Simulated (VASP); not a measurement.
# NaNiO2 (C2/m) in VASP: single point with PBEsol+U

Aim: the single point of NaNiO2 with PBEsol+U.

All numbers are computed with VASP 6.6.1; they aren't measurements. Logs are shortened: lines on timing, memory, paths and dates and some standing lists are left out, and cuts for length are marked.

## Step 1: The cell of the first run

Symmetry: C2/m, No. 12, monoclinic system. The conventional cell has a = 5.330 Å, b = 2.860 Å, c = 5.590 Å, α = 90.00°, β = 110.50°, γ = 90.00°. Within 3.2 Å of Na (site symmetry 2/m) lie 6 O at 2.29 to 2.34 Å and 6 Na at 2.86 to 3.02 Å and 6 Ni at 3.11 to 3.14 Å. Ni (site symmetry 2/m) has 6 O at 1.95 to 2.17 Å within 2.6 Å. Within 2.9 Å of O (site symmetry m) lie 3 Ni at 1.95 to 2.17 Å and 3 Na at 2.29 to 2.34 Å and 5 O at 2.66 to 2.86 Å.

## Step 2: Single point, PBEsol+U, collinear spin, antiferromagnetic start

File INCAR:

```
SYSTEM = NaNiO2
PREC = Accurate ; ENCUT = 520
EDIFF = 1E-6 ; ISMEAR = 0
SIGMA = 0.05 ; LREAL = .FALSE.
LASPH = .TRUE. ; NELM = 150
ALGO = Normal ; ISIF = 2
LWAVE = .FALSE. ; LCHARG = .TRUE.
ISPIN = 2 ; MAGMOM = 0 0 2 -2 0 0 0 0
LORBIT = 11 ; LMAXMIX = 4
LDAU = .TRUE. ; LDAUTYPE = 2
LDAUL = -1 2 -1 ; LDAUU = 0 6.2 0
LDAUJ = 0 0 0 ; LDAUPRINT = 1
GGA = PS ; LVHAR = .TRUE.
NBANDS = 43 ; KPAR = 4
```

File KPOINTS:

```
Automatic mesh
0
G
  8 8 4
  0 0 0
```

File POSCAR:

```
NaNiO2
1.0
    0.7073407388     -1.4300000000      5.2359975379
    2.6650000000      1.4300000000      0.0000000000
   -3.9153185224      0.0000000000     10.4719950758
Na Ni O
2 2 4
Direct
    0.5000000000      0.5000000000      0.0000000000
    0.5000000000      0.5000000000      0.5000000000
    0.0000000000      0.0000000000      0.0000000000
    0.0000000000      0.0000000000      0.5000000000
    0.2780000000      0.2780000000      0.2585000000
    0.7220000000      0.7220000000      0.7415000000
    0.2780000000      0.2780000000      0.7585000000
    0.7220000000      0.7220000000      0.2415000000
```

Potentials or basis: VASP PAW PBE potentials, release 64 (Na_pv, Ni, O).

Started as:

```console
cat potpaw_PBE.64/Na_pv/POTCAR potpaw_PBE.64/Ni/POTCAR potpaw_PBE.64/O/POTCAR > POTCAR
mpirun -np 4 vasp_std > vasp.out
```

OUTCAR:

```text
SYSTEM = NaNiO2
   PREC = Accurate
   ENCUT = 520
   EDIFF = 1E-6
   ISMEAR = 0
   LREAL = .FALSE.
   LASPH = .TRUE.
   NELM = 150
   ISIF = 2
   ISPIN = 2
   LORBIT = 11
   GGA = PS

 ion  position               nearest neighbor table
   1  0.500  0.500  0.000-   7 2.29   8 2.29   6 2.29   5 2.29   5 2.34   6 2.34
   2  0.500  0.500  0.500-   5 2.29   6 2.29   8 2.29   7 2.29   7 2.34   8 2.34
   3  0.000  0.000  0.000-   6 1.95   8 1.95   7 1.95   5 1.95   7 2.17   8 2.17   4 2.86   4 2.86
                             4 3.02   4 3.02
   4  0.000  0.000  0.500-   8 1.95   6 1.95   5 1.95   7 1.95   5 2.17   6 2.17   3 2.86   3 2.86
                             3 3.02   3 3.02
   5  0.278  0.278  0.258-   3 1.95   4 1.95   4 2.17   2 2.29   1 2.29   1 2.34
   6  0.722  0.722  0.742-   4 1.95   3 1.95   4 2.17   2 2.29   1 2.29   1 2.34
   7  0.278  0.278  0.758-   4 1.95   3 1.95   3 2.17   1 2.29   2 2.29   2 2.34
   8  0.722  0.722  0.242-   3 1.95   4 1.95   3 2.17   1 2.29   2 2.29   2 2.34

  LATTYP: Found a triclinic cell.
 ALAT       =     5.7200000000
 B/A-ratio  =     0.5287450056
 C/A-ratio  =     0.9569327255
 COS(alpha) =     0.0096551136
 COS(beta)  =     0.2612513851
 COS(gamma) =     0.4728177048

  Lattice vectors:

 A1 = (   0.0000000000,   5.7200000000,   0.0000000000)
 A2 = (   2.6650000000,   1.4300000000,   0.0000000000)
 A3 = (  -0.7073407388,   1.4300000000,  -5.2359975379)

Analysis of symmetry for initial positions (statically):
=====================================================================
 Subroutine PRICEL returns following result:

  LATTYP: Found a base centered monoclinic cell.
 ALAT       =     5.3300000000
 B/A-ratio  =     0.5365853659
 C/A-ratio  =     1.0487804878
 COS(beta)  =    -0.3502073813
[... 12 lines left out ...]
 Subroutine GETGRP returns: Found  2 space group operations
 (whereof  2 operations were pure point group operations)
 out of a pool of  2 trial point group operations.

The static configuration has the point symmetry S_2 .

Analysis of symmetry for dynamics (positions and initial velocities):
=====================================================================
 Subroutine PRICEL returns following result:

  LATTYP: Found a base centered monoclinic cell.
 ALAT       =     5.3300000000
 B/A-ratio  =     0.5365853659
 C/A-ratio  =     1.0487804878
 COS(beta)  =    -0.3502073813
[... 12 lines left out ...]
 Subroutine GETGRP returns: Found  2 space group operations
 (whereof  2 operations were pure point group operations)
 out of a pool of  2 trial point group operations.

The dynamic configuration has the point symmetry S_2 .

Analysis of structural, dynamic, and magnetic symmetry:
=====================================================================
 Subroutine PRICEL returns following result:

  LATTYP: Found a base centered monoclinic cell.
 ALAT       =     5.3300000000
 B/A-ratio  =     0.5365853659
 C/A-ratio  =     1.0487804878
 COS(beta)  =    -0.3502073813
[... 12 lines left out ...]
 Subroutine GETGRP returns: Found  2 space group operations
 (whereof  2 operations were pure point group operations)
 out of a pool of  2 trial point group operations.

The overall configuration has the point symmetry S_2 .

 Subroutine INISYM returns: Found  2 space group operations
 (whereof  2 operations are pure point group operations),
 and found     2 'primitive' translations

----------------------------------------------------------------------------------------

                                     Primitive cell

  volume of cell :      39.9082
[... 183 lines left out ...]
  o =  0.9839  v =  0.1282 -0.0567 -0.8030  0.4294  0.3889  0.0000  0.0000  0.0000  0.0000  0.0000      0.0000  0.0000  0.0000  0.0000  0.0000  0.0000  0.0000  0.0000  0.0000  0.0000
  o =  0.9843  v =  0.0000  0.0000  0.0000  0.0000  0.0000  0.7949 -0.5575 -0.2043  0.0836  0.0925      0.0000  0.0000  0.0000  0.0000  0.0000  0.0000  0.0000  0.0000  0.0000  0.0000
  o =  0.9859  v =  0.8206 -0.5546  0.1113 -0.0545 -0.0612  0.0000  0.0000  0.0000  0.0000  0.0000      0.0000  0.0000  0.0000  0.0000  0.0000  0.0000  0.0000  0.0000  0.0000  0.0000
  o =  0.9924  v = -0.0008  0.0021 -0.5822 -0.5288 -0.6176  0.0000  0.0000  0.0000  0.0000  0.0000      0.0000  0.0000  0.0000  0.0000  0.0000  0.0000  0.0000  0.0000  0.0000  0.0000
  o =  0.9925  v =  0.0000  0.0000  0.0000  0.0000  0.0000  0.0143 -0.0086  0.5753  0.4818  0.6608      0.0000  0.0000  0.0000  0.0000  0.0000  0.0000  0.0000  0.0000  0.0000  0.0000
  o =  1.0350  v =  0.0053 -0.0074 -0.0593 -0.7300  0.6808  0.0000  0.0000  0.0000  0.0000  0.0000      0.0000  0.0000  0.0000  0.0000  0.0000  0.0000  0.0000  0.0000  0.0000  0.0000

atom =   4  type =  2  l = 2

 onsite density matrix

spin component  1

  0.7886 -0.2812  0.0041 -0.0040  0.0001
 -0.2812  0.5800  0.0069 -0.0010 -0.0046
  0.0041  0.0069  0.9826 -0.0338  0.0333
 -0.0040 -0.0010 -0.0338  0.5157  0.3771
  0.0001 -0.0046  0.0333  0.3771  0.6885

spin component  2

  0.8980 -0.1309 -0.0030  0.0016  0.0011
 -0.1309  0.7908 -0.0049  0.0032  0.0014
 -0.0030 -0.0049  0.9869  0.0049  0.0010
  0.0016  0.0032  0.0049  1.0135 -0.0227
  0.0011  0.0014  0.0010 -0.0227  1.0108

 occupancies and eigenvectors

  o =  0.2123  v = -0.0027  0.0048 -0.0612 -0.7804  0.6223  0.0000  0.0000  0.0000  0.0000  0.0000      0.0000  0.0000  0.0000  0.0000  0.0000  0.0000  0.0000  0.0000  0.0000  0.0000
  o =  0.3843  v =  0.5710  0.8208 -0.0132  0.0076  0.0044  0.0000  0.0000  0.0000  0.0000  0.0000      0.0000  0.0000  0.0000  0.0000  0.0000  0.0000  0.0000  0.0000  0.0000  0.0000
  o =  0.7028  v =  0.0000  0.0000  0.0000  0.0000  0.0000  0.5570  0.8302  0.0205 -0.0123 -0.0067      0.0000  0.0000  0.0000  0.0000  0.0000  0.0000  0.0000  0.0000  0.0000  0.0000
  o =  0.9820  v = -0.2046  0.1238 -0.7895  0.3897  0.4093  0.0000  0.0000  0.0000  0.0000  0.0000      0.0000  0.0000  0.0000  0.0000  0.0000  0.0000  0.0000  0.0000  0.0000  0.0000
  o =  0.9839  v =  0.0000  0.0000  0.0000  0.0000  0.0000  0.1282 -0.0567 -0.8030  0.4294  0.3889      0.0000  0.0000  0.0000  0.0000  0.0000  0.0000  0.0000  0.0000  0.0000  0.0000
  o =  0.9843  v =  0.7949 -0.5575 -0.2043  0.0836  0.0925  0.0000  0.0000  0.0000  0.0000  0.0000      0.0000  0.0000  0.0000  0.0000  0.0000  0.0000  0.0000  0.0000  0.0000  0.0000
  o =  0.9859  v =  0.0000  0.0000  0.0000  0.0000  0.0000  0.8206 -0.5546  0.1113 -0.0545 -0.0612      0.0000  0.0000  0.0000  0.0000  0.0000  0.0000  0.0000  0.0000  0.0000  0.0000
  o =  0.9924  v =  0.0000  0.0000  0.0000  0.0000  0.0000 -0.0008  0.0021 -0.5822 -0.5288 -0.6176      0.0000  0.0000  0.0000  0.0000  0.0000  0.0000  0.0000  0.0000  0.0000  0.0000
  o =  0.9925  v =  0.0143 -0.0086  0.5753  0.4818  0.6608  0.0000  0.0000  0.0000  0.0000  0.0000      0.0000  0.0000  0.0000  0.0000  0.0000  0.0000  0.0000  0.0000  0.0000  0.0000
  o =  1.0350  v =  0.0000  0.0000  0.0000  0.0000  0.0000  0.0053 -0.0074 -0.0593 -0.7300  0.6808      0.0000  0.0000  0.0000  0.0000  0.0000  0.0000  0.0000  0.0000  0.0000  0.0000

 number of electron      57.9999977 magnetization      -0.0000000

 Free energy of the ion-electron system (eV)
  ---------------------------------------------------
  ext. energy  EPLUGINS =         0.00000000
  ---------------------------------------------------
  free energy    TOTEN  =       -39.79662683 eV

  energy without entropy =      -39.79662614  energy(sigma->0) =      -39.79662649

 E-fermi :   3.7051     XC(G=0): -11.4670

 val. band max:        3.5695016987   @ k =   0.0000   0.0000   0.0000
 cond. band min:       3.8330215477   @ k =   0.3750   0.1250   0.0000
 fundamental gap:      0.2635198490
 Fermi energy:         3.7050935024

 spin component 1

 k-point     1 :       0.0000    0.0000    0.0000
  band No.  band energies     occupation
      1     -17.9685      1.00000
      2     -17.8179      1.00000
      3     -17.6853      1.00000
      4     -17.6636      1.00000
      5     -17.6226      1.00000
      6     -17.6199      1.00000
[... 2105 lines left out ...]
     40      16.5226      0.00000
     41      16.9102      0.00000

 [... further k-points ...]

 [bands above 41 left out]

------------------------ aborting loop because EDIFF is reached ----------------------------------------

  FORCE on cell =-STRESS in cart. coord.  units (eV):
  Direction    XX          YY          ZZ          XY          YZ          ZX
  --------------------------------------------------------------------------------------
  -------------------------------------------------------------------------------------
  Total       -3.2718928     -4.8401725     -3.7557433     -0.0209625     -0.0009857     -1.4403618
  in kB      -65.6775539    -97.1580409    -75.3900111     -0.4207853     -0.0197868    -28.9127566
  external PRESSURE =     -79.4085353 kB  Pullay stress =       0.0000000 kB

 VOLUME and BASIS-vectors are now :
 -----------------------------------------------------------------------------
  energy-cutoff  :      520.00
  volume of cell :       79.82
      direct lattice vectors                 reciprocal lattice vectors
     0.707340739 -1.430000000  5.235997538     0.187617261 -0.349650350  0.070147219
     2.665000000  1.430000000  0.000000000     0.187617261  0.349650350  0.070147219
    -3.915318522  0.000000000 10.471995076    -0.093808630  0.174825175  0.060419178

 POSITION                                       TOTAL-FORCE (eV/Angst)
 -----------------------------------------------------------------------------------
      1.68617      0.00000      2.61800        -0.000000     -0.000000      0.000000
     -0.27149      0.00000      7.85400        -0.000000      0.000000      0.000000
      0.00000      0.00000      0.00000        -0.000000     -0.000000      0.000000
     -1.95766      0.00000      5.23600        -0.000000     -0.000000      0.000000
     -0.07460      0.00000      4.16262         0.417238      0.005275      1.157491
     -0.46838      0.00000     11.54537        -0.417238     -0.005275     -1.157491
     -2.03226      0.00000      9.39862         0.417238      0.005275      1.157491
      1.48928      0.00000      6.30938        -0.417238     -0.005275     -1.157491
 -----------------------------------------------------------------------------------
    total drift:                               -0.000000      0.000000      0.000000

  FREE ENERGIE OF THE ION-ELECTRON SYSTEM (eV)
  ---------------------------------------------------
  free  energy   TOTEN  =       -39.7966268279 eV

  energy  without entropy=      -39.7966261436  energy(sigma->0) =      -39.79662649

 total charge

# of ion       s       p       d       tot
------------------------------------------
    1        0.072   6.014   0.000   6.086
    2        0.072   6.014   0.000   6.086
    3        0.407   0.557   8.225   9.189
    4        0.407   0.557   8.225   9.189
    5        1.558   3.385   0.000   4.942
    6        1.558   3.385   0.000   4.942
    7        1.558   3.385   0.000   4.942
    8        1.558   3.385   0.000   4.942
--------------------------------------------------
tot          7.190  26.680  16.450  50.320

 magnetization (x)

# of ion       s       p       d       tot
------------------------------------------
    1       -0.001  -0.000   0.000  -0.002
    2        0.001   0.000   0.000   0.002
    3        0.009   0.005   1.144   1.158
    4       -0.009  -0.005  -1.144  -1.158
    5       -0.004  -0.050   0.000  -0.054
    6       -0.004  -0.050   0.000  -0.054
    7        0.004   0.050   0.000   0.054
    8        0.004   0.050   0.000   0.054
--------------------------------------------------
tot          0.000   0.000   0.000   0.000
```

Wall time 17 min (4 MPI ranks of Intel Xeon Platinum 8259CL at 2.50GHz (Skylake/Cascade Lake), shared host); peak memory 0.8 GiB.

Results:

* Free energy: -39.7966 eV
* Pressure: -7.9 GPa
* Largest force: 1.230 eV/Å
* Band gap on the k mesh: 0.26 eV
* Net moment: 0.00 μB per cell
* Site moments: Na -0.00, +0.00; Ni +1.16, -1.16; O -0.05, +0.05 (each value once) μB
* Valence electrons inside the program's atomic spheres: Na 6.09; Ni 9.19; O 4.94

Forces on the atoms (eV/Å):
```
Na   0.000  0.000  0.000
Na   0.000  0.000  0.000
Ni   0.000  0.000  0.000
Ni   0.000  0.000  0.000
O    0.417  0.005  1.157
O   -0.417 -0.005 -1.157
O    0.417  0.005  1.157
O   -0.417 -0.005 -1.157
```

Stress tensor (GPa, compression positive):
```
-6.57 -0.04 -2.89
-0.04 -9.72  0.00
-2.89  0.00 -7.54
```

Eigenvalues of the final occupation matrices:
```
    site  spin  trace               eigenvalues
site 3 d     1   4.70  0.70 0.98 0.99 0.99 1.04
site 3 d     2   3.56  0.21 0.38 0.98 0.98 0.99
site 4 d     1   3.56  0.21 0.38 0.98 0.98 0.99
site 4 d     2   4.70  0.70 0.98 0.99 0.99 1.04
```

Caveat: the cell stands under tension; the PAW data sets were made with another functional, which shifts forces and pressure a little.
